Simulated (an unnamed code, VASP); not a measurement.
# CoSi: VASP beside the unnamed code, part 2 of 3

One calculation is typed for both programs; each brings its own data sets and cutoff. How far apart do they land?  The cell is a member of a volume series, scaled by 0.94 from a relaxed one, so a pressure remains.

VASP 6.6.1 and the unnamed code.

So far. Step 2 (unnamed code: single point, PBE with D3(BJ), DFT+U): The run ends at a pressure of 24.88 GPa, with forces up to 0.20 eV/Å.

## 3. VASP: single point, PBE with D3(BJ), DFT+U

Level of this step: PBE with D3(BJ), DFT+U (Co d 3 eV), spin-polarised from a ferromagnetic start; plane waves and PAW (Co, Si) (VASP).

The same cell, functional, mesh and smearing now go to VASP, with its own data sets and cutoff.

Lines of VASP's logs that name or quote its potential files are left out.

File INCAR:

```
SYSTEM = CoSi
PREC = Accurate
ENCUT = 400
EDIFF = 1E-06
NELM = 100
ISMEAR = 0
SIGMA = 0.05
LREAL = .FALSE.
ALGO = Normal
GGA = PE
IVDW = 12
NBANDS = 43
ISPIN = 2
MAGMOM = 2 2 2 2 0 0 0 0
LDAU = .TRUE.
LDAUTYPE = 2
LDAUL = 2 -1
LDAUU = 3 0
LDAUJ = 0 0
LDAUPRINT = 1
LASPH = .TRUE.
LMAXMIX = 4
LORBIT = 11
LWAVE = .FALSE.
LCHARG = .FALSE.
KPAR = 4
ISIF = 2
```

File POSCAR:

```
CoSi
1.0
    4.2468816036      0.0000000000      0.0000000000
    0.0000000000      4.2468816036      0.0000000000
    0.0000000000      0.0000000000      4.2468816036
Co Si
4 4
Direct
    0.8542424464      0.6457575536      0.3542424464
    0.6457575536      0.3542424464      0.8542424464
    0.3542424464      0.8542424464      0.6457575536
    0.1457575536      0.1457575536      0.1457575536
    0.1565623114      0.3434376886      0.6565623114
    0.3434376886      0.6565623114      0.1565623114
    0.6565623114      0.1565623114      0.3434376886
    0.8434376886      0.8434376886      0.8434376886
```

File KPOINTS:

```
Automatic mesh
0
Gamma
6 6 6
0 0 0
```

PAW data sets: Co and Si (PBE family, release 64).

The run is started by

```sh
mpirun -np 4 vasp_std
```

Numbers of over 12 decimals in the logs are rounded to 6 here.

The log of the run:

```text
[banner, memory and clock lines left out]
running    4 mpi-ranks, on    1 nodes
 distrk:  each k-point on    1 cores,    4 groups
 distr:  one band on    1 cores,    1 groups

 POSCAR found type information on POSCAR CoSi
 POSCAR found :  2 types and       8 ions
 LDA part: xc-table for (Slater+PW92), standard interpolation
 POSCAR, INCAR and KPOINTS ok, starting setup
 FFT: planning ... GRIDC
 FFT: planning ... GRID_SOFT
 FFT: planning ... GRID
 WAVECAR not read
 entering main loop
       N       E                     dE             d eps       ncg     rms          rms(c)
DAV:   1     0.341933664535E+03    0.34193E+03   -0.17842E+04  4128   0.118E+03
DAV:   2    -0.162580806383E+02   -0.35819E+03   -0.33184E+03  4140   0.293E+02
DAV:   3    -0.450377914246E+02   -0.28780E+02   -0.27141E+02  4685   0.989E+01
DAV:   4    -0.458424349433E+02   -0.80464E+00   -0.80010E+00  4841   0.163E+01
DAV:   5    -0.458672320921E+02   -0.24797E-01   -0.24787E-01  5200   0.257E+00    0.343E+01
DAV:   6    -0.494393392483E+02   -0.35721E+01   -0.40686E+01  4934   0.974E+01    0.210E+01
DAV:   7    -0.433488516405E+02    0.60905E+01   -0.22947E+01  4776   0.747E+01    0.980E+00
DAV:   8    -0.434455961074E+02   -0.96744E-01   -0.15691E+00  6069   0.933E+00    0.383E+00
DAV:   9    -0.434365151745E+02    0.90809E-02   -0.19825E-01  5332   0.421E+00    0.125E+00
DAV:  10    -0.434387073712E+02   -0.21922E-02   -0.22441E-02  5134   0.125E+00    0.562E-01
DAV:  11    -0.434395025603E+02   -0.79519E-03   -0.35705E-03  5319   0.562E-01    0.193E-01
DAV:  12    -0.434397564906E+02   -0.25393E-03   -0.81533E-04  4793   0.244E-01    0.979E-02
DAV:  13    -0.434397654804E+02   -0.89897E-05   -0.50851E-05  5313   0.504E-02    0.461E-02
DAV:  14    -0.434397582479E+02    0.72325E-05   -0.89884E-06  4703   0.219E-02    0.141E-02
DAV:  15    -0.434397559577E+02    0.22902E-05   -0.26211E-06  3061   0.169E-02    0.449E-03
DAV:  16    -0.434397561173E+02   -0.15955E-06   -0.91157E-07  2340   0.904E-03
   1 F= -.47927297E+02 E0= -.47926638E+02  d E =-.131725E-02  mag=    -0.0001
```

OUTCAR, selected parts (step 3):

```text
ion  position               nearest neighbor table
   1  0.854  0.646  0.354-   5 2.22   6 2.24   7 2.24   8 2.24   7 2.33   8 2.33   6 2.33   2 2.61
                             2 2.61   3 2.61   4 2.61   3 2.61   4 2.61
   2  0.646  0.354  0.854-   6 2.22   5 2.24   7 2.24   8 2.24   5 2.33   7 2.33   8 2.33   1 2.61
                             1 2.61   3 2.61   3 2.61   4 2.61   4 2.61
   3  0.354  0.854  0.646-   7 2.22   6 2.24   5 2.24   8 2.24   6 2.33   5 2.33   8 2.33   1 2.61
                             4 2.61   2 2.61   2 2.61   1 2.61   4 2.61
   4  0.146  0.146  0.146-   8 2.22   6 2.24   7 2.24   5 2.24   6 2.33   5 2.33   7 2.33   2 2.61
                             3 2.61   1 2.61   3 2.61   1 2.61   2 2.61
   5  0.157  0.343  0.657-   1 2.22   2 2.24   3 2.24   4 2.24   3 2.33   4 2.33   2 2.33   8 2.63
                             6 2.63   6 2.63   8 2.63   7 2.63   7 2.63
   6  0.343  0.657  0.157-   2 2.22   1 2.24   3 2.24   4 2.24   1 2.33   3 2.33   4 2.33   8 2.63
                             5 2.63   5 2.63   7 2.63   7 2.63   8 2.63
   7  0.657  0.157  0.343-   3 2.22   2 2.24   1 2.24   4 2.24   2 2.33   1 2.33   4 2.33   8 2.63
                             8 2.63   5 2.63   6 2.63   6 2.63   5 2.63
   8  0.843  0.843  0.843-   4 2.22   2 2.24   3 2.24   1 2.24   2 2.33   1 2.33   3 2.33   5 2.63
                             6 2.63   7 2.63   7 2.63   5 2.63   6 2.63

  LATTYP: Found a simple cubic cell.
 ALAT       =     4.2468816036

 Subroutine GETGRP returns: Found 12 space group operations
 (whereof  3 operations were pure point group operations)

The static configuration has the point symmetry C_3 .
 The point group associated with its full space group is T   .

 Found     24 irreducible k-points:

   k-points           NKPTS =     24   k-points in BZ     NKDIM =     24   number of bands    NBANDS=     43

   dimension x,y,z NGX =    28 NGY =   28 NGZ =   28
   dimension x,y,z NGXF=    56 NGYF=   56 NGZF=   56

   ENCUT  =  400.0 eV  29.40 Ry    5.42 a.u.   6.93  6.93  6.93*2*pi/ulx,y,z

   NELECT =      52.0000    total number of electrons

 k-points in reciprocal lattice and weights: Automatic mesh
   0.00000000  0.00000000  0.00000000       0.005
   0.16666667  0.00000000  0.00000000       0.028
   0.33333333  0.00000000  0.00000000       0.028
   0.50000000  0.00000000  0.00000000       0.014
   0.16666667  0.16666667  0.00000000       0.056
   0.33333333  0.16666667  0.00000000       0.056
  -0.16666667  0.33333333  0.00000000       0.056
   0.50000000  0.16666667  0.00000000       0.028
  -0.16666667  0.50000000  0.00000000       0.028
[...]
0.50000000  0.50000000  0.33333333       0.028
   0.50000000  0.50000000  0.50000000       0.005

atom =   1  type =  1  l = 2

 onsite density matrix

spin component  1

  0.7748  0.0153 -0.0103 -0.0153  0.0041
  0.0153  0.7748  0.0016 -0.0153 -0.0110
 -0.0103  0.0016  0.8084 -0.0087  0.0000
 -0.0153 -0.0153 -0.0087  0.7748 -0.0069
  0.0041 -0.0110  0.0000 -0.0069  0.8084

spin component  2

  0.7748  0.0153 -0.0103 -0.0153  0.0041
  0.0153  0.7748  0.0016 -0.0153 -0.0109
 -0.0103  0.0016  0.8084 -0.0087  0.0000
 -0.0153 -0.0153 -0.0087  0.7748 -0.0069
  0.0041 -0.0109  0.0000 -0.0069  0.8084

 occupancies and eigenvectors

  o =  0.7560  v =  0.6303  0.0980  0.2414  0.7283  0.0672  0.0000  0.0000  0.0000  0.0000  0.0000      0.0000  0.0000  0.0000  0.0000  0.0000  0.0000  0.0000  0.0000  0.0000  0.0000
  o =  0.7560  v = -0.4770  0.7844 -0.0672  0.3073  0.2414  0.0000  0.0000  0.0000  0.0000  0.0000      0.0000  0.0000  0.0000  0.0000  0.0000  0.0000  0.0000  0.0000  0.0000  0.0000
  o =  0.7560  v =  0.0000  0.0000  0.0000  0.0000  0.0000  0.6030  0.1412  0.2371  0.7442  0.0804      0.0000  0.0000  0.0000  0.0000  0.0000  0.0000  0.0000  0.0000  0.0000  0.0000
  o =  0.7560  v =  0.0000  0.0000  0.0000  0.0000  0.0000 -0.5112  0.7778 -0.0804  0.2666  0.2371      0.0000  0.0000  0.0000  0.0000  0.0000  0.0000  0.0000  0.0000  0.0000  0.0000
  o =  0.8053  v =  0.0000  0.0000  0.0000  0.0000  0.0000  0.5774  0.5774 -0.0000 -0.5774 -0.0000      0.0000  0.0000  0.0000  0.0000  0.0000  0.0000  0.0000  0.0000  0.0000  0.0000
[...]
o =  0.7560  v =  0.0000  0.0000  0.0000  0.0000  0.0000  0.6552 -0.7106 -0.1416  0.0553  0.2066      0.0000  0.0000  0.0000  0.0000  0.0000  0.0000  0.0000  0.0000  0.0000  0.0000
  o =  0.8053  v =  0.0000  0.0000  0.0000  0.0000  0.0000  0.5774  0.5774 -0.0000  0.5774 -0.0000      0.0000  0.0000  0.0000  0.0000  0.0000  0.0000  0.0000  0.0000  0.0000  0.0000
  o =  0.8053  v =  0.5774  0.5774  0.0000  0.5774 -0.0000  0.0000  0.0000  0.0000  0.0000  0.0000      0.0000  0.0000  0.0000  0.0000  0.0000  0.0000  0.0000  0.0000  0.0000  0.0000
  o =  0.8119  v =  0.0000  0.0000  0.0000  0.0000  0.0000 -0.2045  0.1022 -0.9004  0.1022  0.3557      0.0000  0.0000  0.0000  0.0000  0.0000  0.0000  0.0000  0.0000  0.0000  0.0000
  o =  0.8119  v =  0.0000  0.0000  0.0000  0.0000  0.0000  0.0000  0.1771  0.3557 -0.1771  0.9004      0.0000  0.0000  0.0000  0.0000  0.0000  0.0000  0.0000  0.0000  0.0000  0.0000
  o =  0.8119  v =  0.0000  0.1772  0.3559 -0.1772  0.9003  0.0000  0.0000  0.0000  0.0000  0.0000      0.0000  0.0000  0.0000  0.0000  0.0000  0.0000  0.0000  0.0000  0.0000  0.0000
  o =  0.8119  v = -0.2046  0.1023 -0.9003  0.1023  0.3559  0.0000  0.0000  0.0000  0.0000  0.0000      0.0000  0.0000  0.0000  0.0000  0.0000  0.0000  0.0000  0.0000  0.0000  0.0000

 average (electrostatic) potential at core
       1 -74.0357       2 -74.0357       3 -74.0357       4 -74.0357       5 -75.7172
       6 -75.7172       7 -75.7172       8 -75.7172

 E-fermi :  13.8698

 spin component 1
 k-point     1 :       0.0000    0.0000    0.0000
  band No.  band energies     occupation
    ...
     23      12.7617      1.00000
     24      12.7617      1.00000
     25      13.8285      0.87861
     26      13.8285      0.87861
     27      13.8285      0.87861
     28      16.9987      0.00000
     29      16.9987      0.00000
     30      16.9987      0.00000
     31      17.3176      0.00000
     32      17.3176      0.00000
    ...

 k-point     2 :       0.1667    0.0000    0.0000
  band No.  band energies     occupation
    ...
     22      12.7043      1.00000
     23      12.7851      1.00000
     24      12.9623      1.00000
     25      13.5518      1.00000
     26      13.7397      0.99988
     27      14.3941      0.00000
     28      16.2744      0.00000
     29      16.3285      0.00000
     30      16.6219      0.00000
     31      16.8726      0.00000
    ...

 k-point     3 :       0.3333    0.0000    0.0000
  band No.  band energies     occupation
    ...
     22      12.5663      1.00000
     23      12.8700      1.00000
     24      13.0150      1.00000
     25      13.3669      1.00000
     26      13.4987      1.00000
     27      14.9346      0.00000
     28      15.5594      0.00000
     29      15.8761      0.00000
     30      16.0557      0.00000
     31      17.4169      0.00000
    ...

 k-point     4 :       0.5000    0.0000    0.0000
  band No.  band energies     occupation
    ...
     22      12.4398      1.00000
     23      13.0054      1.00000
     24      13.0054      1.00000
     25      13.2720      1.00000
     26      13.2720      1.00000
     27      15.0817      0.00000
     28      15.0817      0.00000
     29      15.8138      0.00000
     30      15.8138      0.00000
     31      18.7416      0.00000
    ...

 k-point     5 :       0.1667    0.1667    0.0000
  band No.  band energies     occupation
    ...
     22      12.5822      1.00000
     23      12.7408      1.00000
     24      12.9920      1.00000
     25      13.4524      1.00000
     26      13.7867      0.99059
     27      14.5047      0.00000
     28      16.0880      0.00000
     29      16.1518      0.00000
     30      16.5955      0.00000
     31      16.9408      0.00000
    ...

 k-point     6 :       0.3333    0.1667    0.0000
  band No.  band energies     occupation
    ...
     22      12.4340      1.00000
     23      12.7470      1.00000
     24      13.0049      1.00000
     25      13.2294      1.00000
     26      13.5508      1.00000
     27      14.9743      0.00000
     28      15.8424      0.00000
     29      16.0085      0.00000
     30      16.5008      0.00000
     31      17.1830      0.00000
    ...

 Edisp (eV)   -4.48754

  Total       8.63112     8.63112     8.63112     0.00000    -0.00000     0.00000
  in kB     180.53745   180.53745   180.53745     0.00000    -0.00000     0.00000
  external pressure =      180.54 kB  Pullay stress =        0.00 kB

  energy-cutoff  :      400.00
  volume of cell :       76.60
      direct lattice vectors                 reciprocal lattice vectors
     4.246881604  0.000000000  0.000000000     0.235466889  0.000000000  0.000000000
     0.000000000  4.246881604  0.000000000     0.000000000  0.235466889  0.000000000
     0.000000000  0.000000000  4.246881604     0.000000000  0.000000000  0.235466889

 POSITION                                       TOTAL-FORCE (eV/Angst)
 -----------------------------------------------------------------------------------
      3.62787      2.74246      1.50443        -0.087322      0.087322     -0.087322
      2.74246      1.50443      3.62787         0.087322     -0.087322     -0.087322
      1.50443      3.62787      2.74246        -0.087322     -0.087322      0.087322
      0.61902      0.61902      0.61902         0.087322      0.087322      0.087322
      0.66490      1.45854      2.78834        -0.047158      0.047158     -0.047158
      1.45854      2.78834      0.66490         0.047158     -0.047158     -0.047158
      2.78834      0.66490      1.45854        -0.047158     -0.047158      0.047158
      3.58198      3.58198      3.58198         0.047158      0.047158      0.047158
 -----------------------------------------------------------------------------------
    total drift:                                0.000000      0.000000     -0.000000

  FREE ENERGIE OF THE ION-ELECTRON SYSTEM (eV)
  ---------------------------------------------------
  free  energy   TOTEN  =       -47.9272968261 eV

  energy  without entropy=      -47.9259795764  energy(sigma->0) =      -47.92663820

 total charge
# of ion       s       p       d       tot
------------------------------------------
    1        0.489   0.744   7.835   9.068
    2        0.489   0.744   7.835   9.068
    3        0.489   0.744   7.835   9.068
    4        0.489   0.744   7.835   9.068
    5        0.728   0.962   0.000   1.690
    6        0.728   0.962   0.000   1.690
    7        0.728   0.962   0.000   1.690
    8        0.728   0.962   0.000   1.690
--------------------------------------------------
tot          4.866   6.823  31.342  43.031

 magnetization (x)
# of ion       s       p       d       tot
------------------------------------------
    1        0.000   0.000  -0.000  -0.000
    2        0.000   0.000  -0.000  -0.000
    3        0.000   0.000  -0.000  -0.000
    4        0.000   0.000  -0.000  -0.000
    5        0.000   0.000   0.000   0.000
    6        0.000   0.000   0.000   0.000
    7        0.000   0.000   0.000   0.000
    8        0.000   0.000   0.000   0.000
--------------------------------------------------
tot          0.000   0.000  -0.000  -0.000

[... 6 further parts left out ...]
```

The moments of the start collapse, so the state is non-magnetic; other starts or orders were not tried. A U on the itinerant d states of such a compound is hard to justify; it moves the bands at the Fermi level. The scan keeps the cell's shape and the fractional positions fixed. Dispersion corrections of this kind ignore metallic screening and tend to overbind metals.

## 4. Comparison

Known differences besides the PAW data sets themselves: U acts on the PAW sphere in VASP and on atomic orbitals in the unnamed code, so only states and trends compare; the data sets hold 84 valence electrons in the unnamed code (default PAW (the set named soft_2) files) and 52 in VASP; the cutoff is 420 eV in the unnamed code and 400 eV in VASP. Total energies have different zeros and are not compared.

The two programs side by side:

```
      quantity  unnamed  VASP  difference
pressure (GPa)   24.88  18.05       +6.83
```

Forces (eV/Å; atoms numbered as in POSCAR):

```
atom        unnamed x, y, z           VASP x, y, z
 Co1  -0.118, 0.118, -0.118  -0.087, 0.087, -0.087
 Co2  0.118, -0.118, -0.118  0.087, -0.087, -0.087
 Co3  -0.118, -0.118, 0.118  -0.087, -0.087, 0.087
 Co4    0.118, 0.118, 0.118    0.087, 0.087, 0.087
 Si5  -0.072, 0.072, -0.072  -0.047, 0.047, -0.047
 Si6  0.072, -0.072, -0.072  0.047, -0.047, -0.047
 Si7  -0.072, -0.072, 0.072  -0.047, -0.047, 0.047
 Si8    0.072, 0.072, 0.072    0.047, 0.047, 0.047
```

The forces differ by 28 meV/Å r.m.s., which is 39.6 % of the r.m.s. force of 0.07 eV/Å (both taken over all components). The unnamed code's pressure holds a Pulay correction of 0.11 GPa; VASP's holds none.

## 5. The unnamed code: single point, PBE with D3(BJ), DFT+U

A single point gives forces, pressure and levels at one fixed geometry, so differences don't come from the geometry; what else differs is listed under the comparison. The cell compared in this pair holds 78.23 Å³, against 76.60 Å³ for the pair before.

The cell is a member of a volume series, scaled by 0.96 from a relaxed one, so a pressure remains.

File input.yaml:

```yaml
crystal:
  lattice:
    - [4.2767902059, 0.0, 0.0]
    - [0.0, 4.2767902059, 0.0]
    - [0.0, 0.0, 4.2767902059]
  atoms:
    - { symbol: Co, position: [0.8542424464, 0.6457575536, 0.3542424464], spin: 2.0 }
    - { symbol: Co, position: [0.6457575536, 0.3542424464, 0.8542424464], spin: 2.0 }
    - { symbol: Co, position: [0.3542424464, 0.8542424464, 0.6457575536], spin: 2.0 }
    - { symbol: Co, position: [0.1457575536, 0.1457575536, 0.1457575536], spin: 2.0 }
    - { symbol: Si, position: [0.1565623114, 0.3434376886, 0.6565623114] }
    - { symbol: Si, position: [0.3434376886, 0.6565623114, 0.1565623114] }
    - { symbol: Si, position: [0.6565623114, 0.1565623114, 0.3434376886] }
    - { symbol: Si, position: [0.8434376886, 0.8434376886, 0.8434376886] }
hamiltonian:
  xc: pbe
  pseudopotentials: { kind: paw }
  dispersion: d3bj
  hubbard: { sites: [{ species: Co, l: d, u_eff: 3.0 }] }
magnetization:
  spin_polarized: true
kpoints:
  mp_grid: { grid: [6, 6, 6] }
scf:
  occupations: { method: gaussian, width: 0.05 }
  n_extra_bands: 12
output:
  forces: true
  stress: true
  eigenvalues: true
```

The run is started by

```sh
dft run input.yaml --threads 4 --pin off --max-ram 9216MiB --backend cpu --events-out ev --progress --plain --runs-dir out
```

The log of the run:

```text
[...]
Crystal: 8 atoms, lattice volume = 78.226 Å³
Basis set: ecut = 420 eV, 1551 PW (Γ), exchange–correlation on 60×60×60 points (8 copies of the dense FFT grid, shifted against one another)
Bands: 54, of which v1, the nominal top of the filled ones, is band 42 counted from 1 (41 counted from 0)
Symmetry: 12 space group operations
[...]
k-point 1 ↑: bands = [... 38 lower, 17.5282, 17.7176, 18.2993, 18.4936, 19.1483, 21.0337, 21.0784, 21.3733, ... 8 higher]
  k-point 2 ↑: bands = [... 38 lower, 17.6135, 17.7617, 18.1110, 18.2400, 19.6734, 20.3104, 20.6461, 20.8149, ... 8 higher]
  k-point 23 ↓: bands = [... 38 lower, 16.9932, 16.9932, 18.3476, 18.3476, 18.3476, 18.3476, 24.8940, 24.8940, ... 8 higher]
Occupation matrices written to <dir>
[key lines of the parts left out:]
SCF converged after 25 iterations
Magnetization: 0.0000 μB (42.0000 up, 42.0000 down)
Free energy (F): -23047.389444 eV
Fermi energy:    18.610596 eV
P = ⅓ Tr σ = 17.6503 GPa (176.503 kbar)
```

Elapsed: 77 s, on 4 threads of Arm Neoverse N1, shared host; peak memory 1 GiB.

The run ends at a pressure of 17.65 GPa, with forces up to 0.15 eV/Å.

[end of part 2 of 3]

[Lines on the potential files, build, host, timing and source positions are cut from VASP's logs without a mark.]

[Logs are printed without paths, hosts, clocks, repeated set-up lines and the standing remarks that a program may print on its own settings, such as how far it seeks lower states.]

[Hosts, paths, dates, database ids (printed as entryN), source tags and the programs' standing remarks are cut or masked in the printed files.]
